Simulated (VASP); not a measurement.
# VOs in VASP: notebook, part 2 of 4

VASP 6.6.1. Earlier steps stand in the parts before.

## 3. Single point, PBEsol, collinear spin, ferromagnetic start

This run uses another cell than the first one, of 13.31 Å³/atom.

INCAR reads:

```
ALGO     = Normal         # electronic algorithm
EDIFF    = 1E-7           # SCF threshold, eV
ENCUT    = 520            # plane-wave cutoff, eV
GGA      = PS             # functional
ISIF     = 2              # what is computed and relaxed
ISMEAR   = -1             # smearing method
ISPIN    = 2              # spin polarisation
LASPH    = True           # aspherical terms in the spheres
LCHARG   = False          # write CHGCAR
LMAXMIX  = 4              # l up to which the mixer works
LORBIT   = 11             # projections on sites
LREAL    = False          # projectors in reciprocal space
LWAVE    = False          # write WAVECAR
MAGMOM   = 1.5 0          # initial moments
NBANDS   = 22             # bands
NELM     = 150            # most SCF steps
PREC     = Accurate       # precision mode
SIGMA    = 0.15           # smearing width, eV
```

KPOINTS reads:

```
k-points
0
Gamma
  11 11 11
```

POSCAR reads:

```
VOs
1.0
    3.0165700000      0.0000000000      0.0000000000
    0.0000000000      3.0165700000      0.0000000000
    0.0000000000      0.0000000000      2.9260729000
V Os
1 1
Direct
    0.0000000000      0.0000000000      0.0000000000
    0.5000000000      0.5000000000      0.5000000000
```

Potentials or basis: VASP PAW PBE potentials, release 64 (V_sv, Os).

The run is started by

```sh
cat potpaw_PBE.64/V_sv/POTCAR potpaw_PBE.64/Os/POTCAR > POTCAR
mpirun -np 1 vasp_std > vasp.out
```

OUTCAR:

```text
EDIFF = 1E-7
   ENCUT = 520
   GGA = PS
   ISIF = 2
   ISMEAR = -1
   ISPIN = 2
   LASPH = True
   LORBIT = 11
   LREAL = False
   NELM = 150
   PREC = Accurate

 ion  position               nearest neighbor table
   1  0.000  0.000  0.000-   2 2.59   2 2.59   2 2.59   2 2.59   2 2.59   2 2.59   2 2.59   2 2.59

   2  0.500  0.500  0.500-   1 2.59   1 2.59   1 2.59   1 2.59   1 2.59   1 2.59   1 2.59   1 2.59

  LATTYP: Found a simple tetragonal cell.
 ALAT       =     3.0165700000
 C/A-ratio  =     0.9700000000

  Lattice vectors:

 A1 = (   3.0165700000,   0.0000000000,   0.0000000000)
 A2 = (   0.0000000000,   3.0165700000,   0.0000000000)
 A3 = (   0.0000000000,   0.0000000000,   2.9260729000)

Analysis of symmetry for initial positions (statically):
=====================================================================
 Subroutine PRICEL returns:
 Original cell was already a primitive cell.

 Routine SETGRP: Setting up the symmetry group for a
 simple tetragonal supercell.

 Subroutine GETGRP returns: Found 16 space group operations
 (whereof 16 operations were pure point group operations)
 out of a pool of 16 trial point group operations.

The static configuration has the point symmetry D_4h.

Analysis of symmetry for dynamics (positions and initial velocities):
=====================================================================
 Subroutine PRICEL returns:
 Original cell was already a primitive cell.

 Routine SETGRP: Setting up the symmetry group for a
 simple tetragonal supercell.

 Subroutine GETGRP returns: Found 16 space group operations
 (whereof 16 operations were pure point group operations)
 out of a pool of 16 trial point group operations.

The dynamic configuration has the point symmetry D_4h.

Analysis of structural, dynamic, and magnetic symmetry:
=====================================================================
 Subroutine PRICEL returns:
 Original cell was already a primitive cell.

 Routine SETGRP: Setting up the symmetry group for a
 simple tetragonal supercell.

 Subroutine GETGRP returns: Found 16 space group operations
 (whereof 16 operations were pure point group operations)
 out of a pool of 16 trial point group operations.

The overall configuration has the point symmetry D_4h.

 Subroutine INISYM returns: Found 16 space group operations
 (whereof 16 operations are pure point group operations),
 and found     1 'primitive' translations

----------------------------------------------------------------------------------------

                                     Primitive cell

  volume of cell :      26.6264

  direct lattice vectors                    reciprocal lattice vectors
     3.016570000  0.000000000  0.000000000     0.331502335  0.000000000  0.000000000
     0.000000000  3.016570000  0.000000000     0.000000000  0.331502335  0.000000000
     0.000000000  0.000000000  2.926072900     0.000000000  0.000000000  0.341754985

  length of vectors
     3.016570000  3.016570000  2.926072900     0.331502335  0.331502335  0.341754985

  position of ions in fractional coordinates (direct lattice)
     0.000000000  0.000000000  0.000000000
     0.500000000  0.500000000  0.500000000

[... 66 lines left out ...]
 SYSTEM =  unknown system
   PREC   = accura    normal or accurate (medium, high low for compatibility)
   ISTART =      0    job   : 0-new  1-cont  2-samecut
   ICHARG =      2    charge: 1-file 2-atom 10-const
   ISPIN  =      2    spin polarized calculation?
   LNONCOLLINEAR =      F non collinear calculations
   LSORBIT =      F    spin-orbit coupling
   LASPH  =      T    aspherical Exc in radial PAW
   ENCUT  =  520.0 eV  38.22 Ry    6.18 a.u.   5.61  5.61  5.44*2*pi/ulx,y,z
   NELM   =    150;   NELMIN=  2; NELMDL= -5     # of ELM steps
   EDIFF  = 0.1E-06   stopping-criterion for ELM
   LREAL  =      F    real-space projection
   EDIFFG = 0.1E-05   stopping-criterion for IOM
   NSW    =      0    number of steps for IOM
   IBRION =     -1    ionic relax: 0-MD 1-quasi-New 2-CG
   NFREE  =      0    steps in history (QN), initial steepest desc. (CG)
   ISIF   =      2    stress and relaxation
   ISYM   =      2    0-nonsym 1-usesym 2-fastsym
   POTIM  = 0.5000    time-step for ionic-motion
   TEBEG  =    0.0;   TEEND  =   0.0 temperature during run
   PSTRESS=    0.0 pullay stress
   NELECT =      21.0000    total number of electrons
   NUPDOWN=      -1.0000    fix difference up-down
   EMIN   =  10.00;   EMAX   =-10.00  energy-range for DOS
   EFERMI =   0.00;   METHOD = LEGACY
   ISMEAR =    -1;   SIGMA  =   0.15  broadening in eV -4-tet -1-fermi 0-gaus
   EFERMI_NEDOS =   21; number of points for ismear=-14 and -15
   IALGO  =     38    algorithm
   IMIX   =      4    mixing-type and parameters
     AMIX     =   0.40;   BMIX     =  1.00
     AMIX_MAG =   1.60;   BMIX_MAG =  1.00
  volume/ion in A,a.u.               =      13.31        89.84
  Fermi-wavevector in a.u.,A,eV,Ry     =   1.512553  2.858311 31.127636  2.287817
  Thomas-Fermi vector in A             =   2.622462
   LORBIT       =     11    0 simple, 1 ext, 2 COOP (PROOUT), +10 PAW based schemes
   GGA     = PS    functional components
   LHFCALC =     F    Hartree Fock is set to
   AEXX    =    0.0000 exact exchange contribution
   IVDW    =     0    specifies the selected vdW correction
   LEPSILON=     F    determine dielectric tensor
   LRPA    =     F    only Hartree local field effects (RPA)
 spin polarized calculation
  energy-cutoff  :      520.00
  volume of cell :       26.63
 maximum number of plane-waves:       733
 NGX is ok and might be reduce to    24
   NGX = 11   NGY = 11   NGZ = 11

 number of electron      20.9999995 magnetization       0.0008556

 Free energy of the ion-electron system (eV)
  ---------------------------------------------------
  ext. energy  EPLUGINS =         0.00000000
  ---------------------------------------------------
  free energy    TOTEN  =       -22.41503952 eV

  energy without entropy =      -22.24233584  energy(sigma->0) =      -22.32868768

 E-fermi :  10.3725     XC(G=0): -13.8171

 val. band max:       10.3709968340   @ k =   0.0909   0.0909   0.2727
 cond. band min:      10.3775062973   @ k =   0.3636   0.0000   0.0909
 fundamental gap:      0.0065094633
 Fermi energy:        10.3724946022

 spin component 1

 k-point     1 :       0.0000    0.0000    0.0000
  band No.  band energies     occupation
      1     -54.1531      1.00000
      2     -28.0406      1.00000
      3     -28.0406      1.00000
      4     -27.9998      1.00000
      5       0.7431      1.00000
      6       3.9999      1.00000
[... 589 lines left out ...]
     21      29.5377      0.00000
     22      30.1239      0.00000

 [... further k-points ...]

 spin component 2

 k-point     1 :       0.0000    0.0000    0.0000
  band No.  band energies     occupation
      1     -54.1522      1.00000
      2     -28.0397      1.00000
      3     -28.0397      1.00000
      4     -27.9989      1.00000
      5       0.7433      1.00000
      6       4.0000      1.00000
[... 589 lines left out ...]
     21      29.5378      0.00000
     22      30.1240      0.00000

 [... further k-points ...]

------------------------ aborting loop because EDIFF is reached ----------------------------------------

  FORCE on cell =-STRESS in cart. coord.  units (eV):
  Direction    XX          YY          ZZ          XY          YZ          ZX
  --------------------------------------------------------------------------------------
  -------------------------------------------------------------------------------------
  Total       -0.0043738     -0.0043738      0.9637525      0.0000000      0.0000000      0.0000000
  in kB       -0.2631804     -0.2631804     57.9914706      0.0000000      0.0000000      0.0000000
  external PRESSURE =      19.1550366 kB  Pullay stress =       0.0000000 kB

 VOLUME and BASIS-vectors are now :
 -----------------------------------------------------------------------------
  energy-cutoff  :      520.00
  volume of cell :       26.63
      direct lattice vectors                 reciprocal lattice vectors
     3.016570000  0.000000000  0.000000000     0.331502335  0.000000000  0.000000000
     0.000000000  3.016570000  0.000000000     0.000000000  0.331502335  0.000000000
     0.000000000  0.000000000  2.926072900     0.000000000  0.000000000  0.341754985

 POSITION                                       TOTAL-FORCE (eV/Angst)
 -----------------------------------------------------------------------------------
      0.00000      0.00000      0.00000         0.000000      0.000000      0.000000
      1.50829      1.50829      1.46304         0.000000      0.000000      0.000000
 -----------------------------------------------------------------------------------
    total drift:                                0.000000      0.000000      0.000000

  FREE ENERGIE OF THE ION-ELECTRON SYSTEM (eV)
  ---------------------------------------------------
  free  energy   TOTEN  =       -22.4150395237 eV

  energy  without entropy=      -22.2423358411  energy(sigma->0) =      -22.32868768

 total charge

# of ion       s       p       d       tot
------------------------------------------
    1        2.328   6.305   3.075  11.709
    2        0.698   0.714   6.047   7.460
--------------------------------------------------
tot          3.026   7.020   9.122  19.168

 magnetization (x)

# of ion       s       p       d       tot
------------------------------------------
    1        0.000   0.000   0.001   0.001
    2       -0.000   0.000  -0.000  -0.000
--------------------------------------------------
tot          0.000   0.000   0.001   0.001
```

Run time: 78 s. Hardware: 1 thread of AMD EPYC 9R45 (Zen 5), shared host; peak memory 0.21 GiB.

What came out:

- Free energy: -22.4150 eV
- Pressure: 1.9 GPa
- Net moment: 0.00 μB per cell
- Valence electrons inside the program's atomic spheres: V 11.71; Os 7.46

Levels at points of the mesh, in eV from the Fermi level:
Spin up:
```
           k point  band 8  band 9  band 10  band 11  band 12  band 13
(0.00, 0.00, 0.00)   -2.32   -1.97    -1.97     0.70     1.05     2.72
```
Spin down:
| k point | band 7 | band 8 | band 9 | band 10 | band 11 | band 12 | band 13 | band 14 |
| --- | --- | --- | --- | --- | --- | --- | --- | --- |
| (0.00, 0.00, 0.00) | -6.30 | -2.32 | -1.97 | -1.97 | 0.70 | 1.06 | 2.72 | 2.72 |

Caveat: the stress differs along the axes, from -0 to 6 GPa; the moments typed at the start vanished in this run; the PAW data sets were made with another functional, which shifts forces and pressure a little; spin-orbit coupling is left out, which moves the levels of the heavy elements.

(Continued in part 3 of 4.)
